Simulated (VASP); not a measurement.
# Ta3Ru (Fm-3m) in VASP: notebook

Ta3Ru is run at these levels: PBEsol; tasks: single point.

Everything below comes from runs of VASP 6.6.1. Logs are shortened: lines on timing, memory, paths and dates and some standing lists are left out, and cuts for length are marked.

## (1) The cell of the first run

Symmetry: Fm-3m, No. 225, cubic system. Conventional cell: a = 6.128 Å, b = 6.128 Å, c = 6.128 Å, α = 90.00°, β = 90.00°, γ = 90.00°. Ta (site symmetry -43m) has 10 Ta at 2.65 to 3.06 Å and 4 Ru at 2.65 Å within 3.5 Å. Ta (site symmetry m-3m) has 8 Ta at 2.65 Å and 6 Ru at 3.06 Å within 3.5 Å. Within 3.5 Å of Ru (site symmetry m-3m) lie 14 Ta at 2.65 to 3.06 Å.

## (2) Single point, PBEsol

Input file INCAR:

```
SYSTEM = Ta3Ru
ALGO = Fast
EDIFF = 1E-6
ENCUT = 520
GGA = PS
ISIF = 2
ISMEAR = 0
LASPH = .True.
LCHARG = .False.
LREAL = .False.
LWAVE = .False.
NBANDS = 32
NELM = 60
PREC = Accurate
SIGMA = 0.1
```

Input file KPOINTS:

```
k-points
0
Gamma
  12 12 12
  0 0 0
```

Input file POSCAR:

```
Ta3Ru
1.0
    0.0000000000      3.0642331952      3.0642331952
    3.0642331952      0.0000000000      3.0642331952
    3.0642331952      3.0642331952      0.0000000000
Ta Ru
3 1
Direct
    0.2500000000      0.2500000000      0.2500000000
    0.7500000000      0.7500000000      0.7500000000
    0.5000000000      0.5000000000      0.5000000000
    0.0000000000      0.0000000000      0.0000000000
```

Potentials or basis: VASP PAW PBE potentials, release 64 (Ta_pv, Ru_pv).

Command:

```sh
cat potpaw_PBE.64/Ta_pv/POTCAR potpaw_PBE.64/Ru_pv/POTCAR > POTCAR
mpirun -np 1 vasp_std > vasp.out
```

OUTCAR:

```text
SYSTEM = Ta3Ru
   EDIFF = 1E-6
   ENCUT = 520
   GGA = PS
   ISIF = 2
   ISMEAR = 0
   LASPH = .True.
   LREAL = .False.
   NELM = 60
   PREC = Accurate

 ion  position               nearest neighbor table
   1  0.250  0.250  0.250-   4 2.65   4 2.65   4 2.65   3 2.65   4 2.65   3 2.65   3 2.65   3 2.65
                             2 3.06   2 3.06   2 3.06   2 3.06   2 3.06   2 3.06
   2  0.750  0.750  0.750-   3 2.65   3 2.65   3 2.65   3 2.65   4 2.65   4 2.65   4 2.65   4 2.65
                             1 3.06   1 3.06   1 3.06   1 3.06   1 3.06   1 3.06
   3  0.500  0.500  0.500-   1 2.65   1 2.65   1 2.65   1 2.65   2 2.65   2 2.65   2 2.65   2 2.65
                             4 3.06   4 3.06   4 3.06   4 3.06   4 3.06   4 3.06
   4  0.000  0.000  0.000-   2 2.65   2 2.65   2 2.65   1 2.65   2 2.65   1 2.65   1 2.65   1 2.65
                             3 3.06   3 3.06   3 3.06   3 3.06   3 3.06   3 3.06

  LATTYP: Found a face centered cubic cell.
 ALAT       =     6.1284663904

  Lattice vectors:

 A1 = (   0.0000000000,   3.0642331952,   3.0642331952)
 A2 = (   3.0642331952,   0.0000000000,   3.0642331952)
 A3 = (   3.0642331952,   3.0642331952,   0.0000000000)

Analysis of symmetry for initial positions (statically):
=====================================================================
 Subroutine PRICEL returns:
 Original cell was already a primitive cell.

 Routine SETGRP: Setting up the symmetry group for a
 face centered cubic supercell.

 Subroutine GETGRP returns: Found 48 space group operations
 (whereof 48 operations were pure point group operations)
 out of a pool of 48 trial point group operations.

The static configuration has the point symmetry O_h .

Analysis of symmetry for dynamics (positions and initial velocities):
=====================================================================
 Subroutine PRICEL returns:
 Original cell was already a primitive cell.

 Routine SETGRP: Setting up the symmetry group for a
 face centered cubic supercell.

 Subroutine GETGRP returns: Found 48 space group operations
 (whereof 48 operations were pure point group operations)
 out of a pool of 48 trial point group operations.

The dynamic configuration has the point symmetry O_h .

 Subroutine INISYM returns: Found 48 space group operations
 (whereof 48 operations are pure point group operations),
 and found     1 'primitive' translations

----------------------------------------------------------------------------------------

                                     Primitive cell

  volume of cell :      57.5434

  direct lattice vectors                    reciprocal lattice vectors
     0.000000000  3.064233195  3.064233195    -0.163172960  0.163172960  0.163172960
     3.064233195  0.000000000  3.064233195     0.163172960 -0.163172960  0.163172960
     3.064233195  3.064233195  0.000000000     0.163172960  0.163172960 -0.163172960

  length of vectors
     4.333480143  4.333480143  4.333480143     0.282623857  0.282623857  0.282623857

  position of ions in fractional coordinates (direct lattice)
     0.250000000  0.250000000  0.250000000
     0.750000000  0.750000000  0.750000000
     0.500000000  0.500000000  0.500000000
     0.000000000  0.000000000  0.000000000

  ion indices of the primitive-cell ions
   primitive index   ion index
                 1           1
                 2           2
                 3           3
                 4           4

----------------------------------------------------------------------------------------

 KPOINTS: k-points

Automatic generation of k-mesh.
 Grid dimensions read from file:
 generate k-points for:   12   12   12

 Generating k-lattice:

  Cartesian coordinates                     Fractional coordinates (reciprocal lattice)
    -0.013597747  0.013597747  0.013597747     0.083333333  0.000000000  0.000000000
     0.013597747 -0.013597747  0.013597747     0.000000000  0.083333333  0.000000000
     0.013597747  0.013597747 -0.013597747     0.000000000  0.000000000  0.083333333

  Length of vectors
     0.023551988  0.023551988  0.023551988

  Shift w.r.t. Gamma in fractional coordinates (k-lattice)
     0.000000000  0.000000000  0.000000000

 Subroutine IBZKPT returns following result:
 ===========================================

 Found     72 irreducible k-points:

 Following reciprocal coordinates:
            Coordinates               Weight
  0.000000  0.000000  0.000000      1.000000
  0.083333  0.000000  0.000000      8.000000
  0.166667  0.000000  0.000000      8.000000
  0.250000  0.000000  0.000000      8.000000
  0.333333  0.000000  0.000000      8.000000
  0.416667  0.000000  0.000000      8.000000
[... 16 lines left out ...]
  0.500000  0.166667  0.000000     24.000000
 -0.416667  0.166667  0.000000     24.000000
 [... further k-points ...]
   k-points           NKPTS =     72   k-points in BZ     NKDIM =     72   number of bands    NBANDS=     32
   number of dos      NEDOS =    301   number of ions     NIONS =      4
   total plane-waves  NPLWV =  32768
   dimension x,y,z NGX =    32 NGY =   32 NGZ =   32
   dimension x,y,z NGXF=    64 NGYF=   64 NGZF=   64
   ions per type =               3   1
   NGX,Y,Z   is equivalent  to a cutoff of  12.28, 12.28, 12.28 a.u.
   NGXF,Y,Z  is equivalent  to a cutoff of  24.55, 24.55, 24.55 a.u.
 SYSTEM =  Ta3Ru
   PREC   = accura    normal or accurate (medium, high low for compatibility)
   ISTART =      0    job   : 0-new  1-cont  2-samecut
   ICHARG =      2    charge: 1-file 2-atom 10-const
   ISPIN  =      1    spin polarized calculation?
   LNONCOLLINEAR =      F non collinear calculations
   LSORBIT =      F    spin-orbit coupling
   LASPH  =      T    aspherical Exc in radial PAW
   ENCUT  =  520.0 eV  38.22 Ry    6.18 a.u.   8.06  8.06  8.06*2*pi/ulx,y,z
   NELM   =     60;   NELMIN=  2; NELMDL= -5     # of ELM steps
   EDIFF  = 0.1E-05   stopping-criterion for ELM
   LREAL  =      F    real-space projection
   EDIFFG = 0.1E-04   stopping-criterion for IOM
   NSW    =      0    number of steps for IOM
   IBRION =     -1    ionic relax: 0-MD 1-quasi-New 2-CG
   NFREE  =      0    steps in history (QN), initial steepest desc. (CG)
   ISIF   =      2    stress and relaxation
   ISYM   =      2    0-nonsym 1-usesym 2-fastsym
   POTIM  = 0.5000    time-step for ionic-motion
   TEBEG  =    0.0;   TEEND  =   0.0 temperature during run
   PSTRESS=    0.0 pullay stress
   NELECT =      47.0000    total number of electrons
   NUPDOWN=      -1.0000    fix difference up-down
   EMIN   =  10.00;   EMAX   =-10.00  energy-range for DOS
   EFERMI =   0.00;   METHOD = LEGACY
   ISMEAR =     0;   SIGMA  =   0.10  broadening in eV -4-tet -1-fermi 0-gaus
   EFERMI_NEDOS =   21; number of points for ismear=-14 and -15
   IALGO  =     68    algorithm
   IMIX   =      4    mixing-type and parameters
     AMIX     =   0.40;   BMIX     =  1.00
     AMIX_MAG =   1.60;   BMIX_MAG =  1.00
  volume/ion in A,a.u.               =      14.39        97.08
  Fermi-wavevector in a.u.,A,eV,Ry     =   1.530297  2.891841 31.862232  2.341808
  Thomas-Fermi vector in A             =   2.637799
   LORBIT       =      0    0 simple, 1 ext, 2 COOP (PROOUT), +10 PAW based schemes
   GGA     = PS    functional components
   LHFCALC =     F    Hartree Fock is set to
   AEXX    =    0.0000 exact exchange contribution
   IVDW    =     0    specifies the selected vdW correction
   LEPSILON=     F    determine dielectric tensor
   LRPA    =     F    only Hartree local field effects (RPA)
 non-spin polarized calculation
 RMM-DIIS sequential band-by-band and
 Gauss-broadening in eV      SIGMA  =   0.10
  energy-cutoff  :      520.00
  volume of cell :       57.54
 maximum number of plane-waves:      1572
   NGX = 17   NGY = 17   NGZ = 17

 number of electron      47.0000003 magnetization

 Free energy of the ion-electron system (eV)
  ---------------------------------------------------
  ext. energy  EPLUGINS =         0.00000000
  ---------------------------------------------------
  free energy    TOTEN  =       -47.79773422 eV

  energy without entropy =      -47.79046196  energy(sigma->0) =      -47.79409809

 E-fermi :   8.7515     XC(G=0): -13.9345

 val. band max:        8.7340211624   @ k =   0.1667   0.0833   0.0000
 cond. band min:       8.8003951252   @ k =   0.3333   0.2500   0.0000
 fundamental gap:      0.0663739628
 Fermi energy:         8.7514594632

 k-point     1 :       0.0000    0.0000    0.0000
  band No.  band energies     occupation
      1     -34.1708      2.00000
      2     -34.1708      2.00000
      3     -34.1708      2.00000
      4     -25.2670      2.00000
      5     -25.2670      2.00000
      6     -25.2670      2.00000
[... 24 lines left out ...]
     31      15.2469      0.00000
     32      15.2469      0.00000

 k-point     2 :       0.0833    0.0000    0.0000
  band No.  band energies     occupation
      1     -34.1711      2.00000
      2     -34.1711      2.00000
      3     -34.1708      2.00000
      4     -25.3739      2.00000
      5     -25.3256      2.00000
      6     -25.3256      2.00000
[... 24 lines left out ...]
     31      14.4307      0.00000
     32      15.2153      0.00000

 k-point     3 :       0.1667    0.0000    0.0000
  band No.  band energies     occupation
      1     -34.1719      2.00000
      2     -34.1719      2.00000
      3     -34.1707      2.00000
      4     -25.4458      2.00000
      5     -25.3897      2.00000
      6     -25.3897      2.00000
[... 24 lines left out ...]
     31      13.9666      0.00000
     32      15.0391      0.00000

 k-point     4 :       0.2500    0.0000    0.0000
  band No.  band energies     occupation
      1     -34.1730      2.00000
      2     -34.1730      2.00000
      3     -34.1704      2.00000
      4     -25.4688      2.00000
      5     -25.4458      2.00000
      6     -25.4458      2.00000
[... 24 lines left out ...]
     31      13.7245      0.00000
     32      14.7155      0.00000

 k-point     5 :       0.3333    0.0000    0.0000
  band No.  band energies     occupation
      1     -34.1741      2.00000
      2     -34.1741      2.00000
      3     -34.1699      2.00000
      4     -25.4893      2.00000
      5     -25.4893      2.00000
      6     -25.4544      2.00000
[... 584 lines left out ...]
     31      13.9828      0.00000
     32      14.3510      0.00000

 k-point    22 :       0.4167    0.1667    0.0000
  band No.  band energies     occupation
      1     -34.1770      2.00000
      2     -34.1755      2.00000
      3     -34.1682      2.00000
      4     -25.6056      2.00000
      5     -25.5698      2.00000
      6     -25.3825      2.00000
[... 24 lines left out ...]
     31      13.8685      0.00000
     32      14.3401      0.00000

 k-point    23 :       0.5000    0.1667    0.0000
  band No.  band energies     occupation
      1     -34.1771      2.00000
      2     -34.1749      2.00000
      3     -34.1695      2.00000
      4     -25.5968      2.00000
      5     -25.5718      2.00000
      6     -25.3993      2.00000
[... 24 lines left out ...]
     31      13.7571      0.00000
     32      14.0394      0.00000

 k-point    24 :      -0.4167    0.1667    0.0000
  band No.  band energies     occupation
      1     -34.1764      2.00000
      2     -34.1745      2.00000
      3     -34.1706      2.00000
      4     -25.5751      2.00000
      5     -25.5669      2.00000
      6     -25.4149      2.00000
[... 24 lines left out ...]
     31      13.4275      0.00000
     32      14.0012      0.00000

 [... further k-points ...]

------------------------ aborting loop because EDIFF is reached ----------------------------------------

  FORCE on cell =-STRESS in cart. coord.  units (eV):
  Direction    XX          YY          ZZ          XY          YZ          ZX
  --------------------------------------------------------------------------------------
  -------------------------------------------------------------------------------------
  Total       14.5933772     14.5933772     14.5933772      0.0000000      0.0000000      0.0000000
  in kB      406.3225797    406.3225797    406.3225797      0.0000000      0.0000000      0.0000000
  external PRESSURE =     406.3225797 kB  Pullay stress =       0.0000000 kB

 VOLUME and BASIS-vectors are now :
 -----------------------------------------------------------------------------
  energy-cutoff  :      520.00
  volume of cell :       57.54
      direct lattice vectors                 reciprocal lattice vectors
     0.000000000  3.064233195  3.064233195    -0.163172960  0.163172960  0.163172960
     3.064233195  0.000000000  3.064233195     0.163172960 -0.163172960  0.163172960
     3.064233195  3.064233195  0.000000000     0.163172960  0.163172960 -0.163172960

 POSITION                                       TOTAL-FORCE (eV/Angst)
 -----------------------------------------------------------------------------------
      1.53212      1.53212      1.53212         0.000000     -0.000000      0.000000
      4.59635      4.59635      4.59635         0.000000      0.000000     -0.000000
      3.06423      3.06423      3.06423        -0.000000     -0.000000      0.000000
      0.00000      0.00000      0.00000        -0.000000     -0.000000      0.000000
 -----------------------------------------------------------------------------------
    total drift:                                0.000000     -0.000000      0.000000

  FREE ENERGIE OF THE ION-ELECTRON SYSTEM (eV)
  ---------------------------------------------------
  free  energy   TOTEN  =       -47.7977342195 eV

  energy  without entropy=      -47.7904619633  energy(sigma->0) =      -47.79409809
```

It took 2.5 min on 1 thread of Intel Xeon 8259CL, shared host; peak memory 0.26 GiB.

What came out:

* Free energy: -47.7977 eV
* Pressure: 40.6 GPa
* Band gap on the k mesh: zero (an odd number of electrons rules out a gap without spin polarisation)

Levels at points of the mesh, in eV from the Fermi level:
```csv
k point,band 21,band 22,band 23,band 24,band 25,band 26,band 27,band 28
"(0.00, 0.00, 0.00)",-2.09,-0.27,-0.27,-0.27,1.17,1.17,5.20,5.20
"(0.50, 0.00, 0.00)",-2.78,-2.30,-1.89,-1.89,2.01,2.01,3.15,3.15
"(0.50, 0.50, 0.00)",-0.33,-0.33,0.44,0.82,0.82,1.25,2.26,2.26
```

Caveat: the cell stands under pressure; the PAW data sets were made with another functional, which shifts forces and pressure a little; spin-orbit coupling is left out, which moves the levels of the heavy elements.

## (3) Single point, PBEsol

This run uses another cell than the first one, of 15.21 Å³/atom.

Input file INCAR:

```
PREC     = Accurate       # precision mode
ENCUT    = 520            # plane-wave cutoff, eV
EDIFF    = 1E-7           # SCF threshold, eV
ISMEAR   = 0              # smearing method
SIGMA    = 0.1            # smearing width, eV
LREAL    = F              # projectors in reciprocal space
LASPH    = T              # aspherical terms in the spheres
NELM     = 80             # most SCF steps
ALGO     = Fast           # electronic algorithm
ISIF     = 2              # what is computed and relaxed
LWAVE    = F              # write WAVECAR
LCHARG   = F              # write CHGCAR
GGA      = PS             # functional
NBANDS   = 32             # bands
```

Input file KPOINTS:

```
regular mesh
0
Gamma
  12 12 12
```

Input file POSCAR:

```
Ta3Ru
1.0
    0.0000000000      3.1214979255      3.1214979255
    3.1214979255      0.0000000000      3.1214979255
    3.1214979255      3.1214979255      0.0000000000
Ta Ru
3 1
Direct
    0.2500000000      0.2500000000      0.2500000000
    0.7500000000      0.7500000000      0.7500000000
    0.5000000000      0.5000000000      0.5000000000
    0.0000000000      0.0000000000      0.0000000000
```

Potentials or basis: VASP PAW PBE potentials, release 64 (Ta_pv, Ru_pv).

Command:

```sh
cat potpaw_PBE.64/Ta_pv/POTCAR potpaw_PBE.64/Ru_pv/POTCAR > POTCAR
mpirun -np 1 vasp_std > vasp.out
```

Run time: 4.8 min. Hardware: 1 thread of Intel Xeon 8259CL, shared host; peak memory 0.29 GiB.

Results (log left out):

* Free energy: -48.4164 eV
* Pressure: 20.4 GPa
* Band gap on the k mesh: zero (an odd number of electrons rules out a gap without spin polarisation)

Levels at points of the mesh, in eV from the Fermi level:
```csv
k point,band 22,band 23,band 24,band 25,band 26,band 27
"(0.00, 0.00, 0.00)",-0.22,-0.22,-0.22,1.10,1.10,4.96
"(0.50, 0.00, 0.00)",-2.12,-1.71,-1.71,1.89,1.89,2.95
"(0.50, 0.50, 0.00)",-0.28,0.43,0.82,0.82,1.08,1.95
```

Caveat: the cell stands under pressure; the PAW data sets were made with another functional, which shifts forces and pressure a little; spin-orbit coupling is left out, which moves the levels of the heavy elements.

The gap in the log of VASP goes by the Fermi energy; the results here count the filled bands.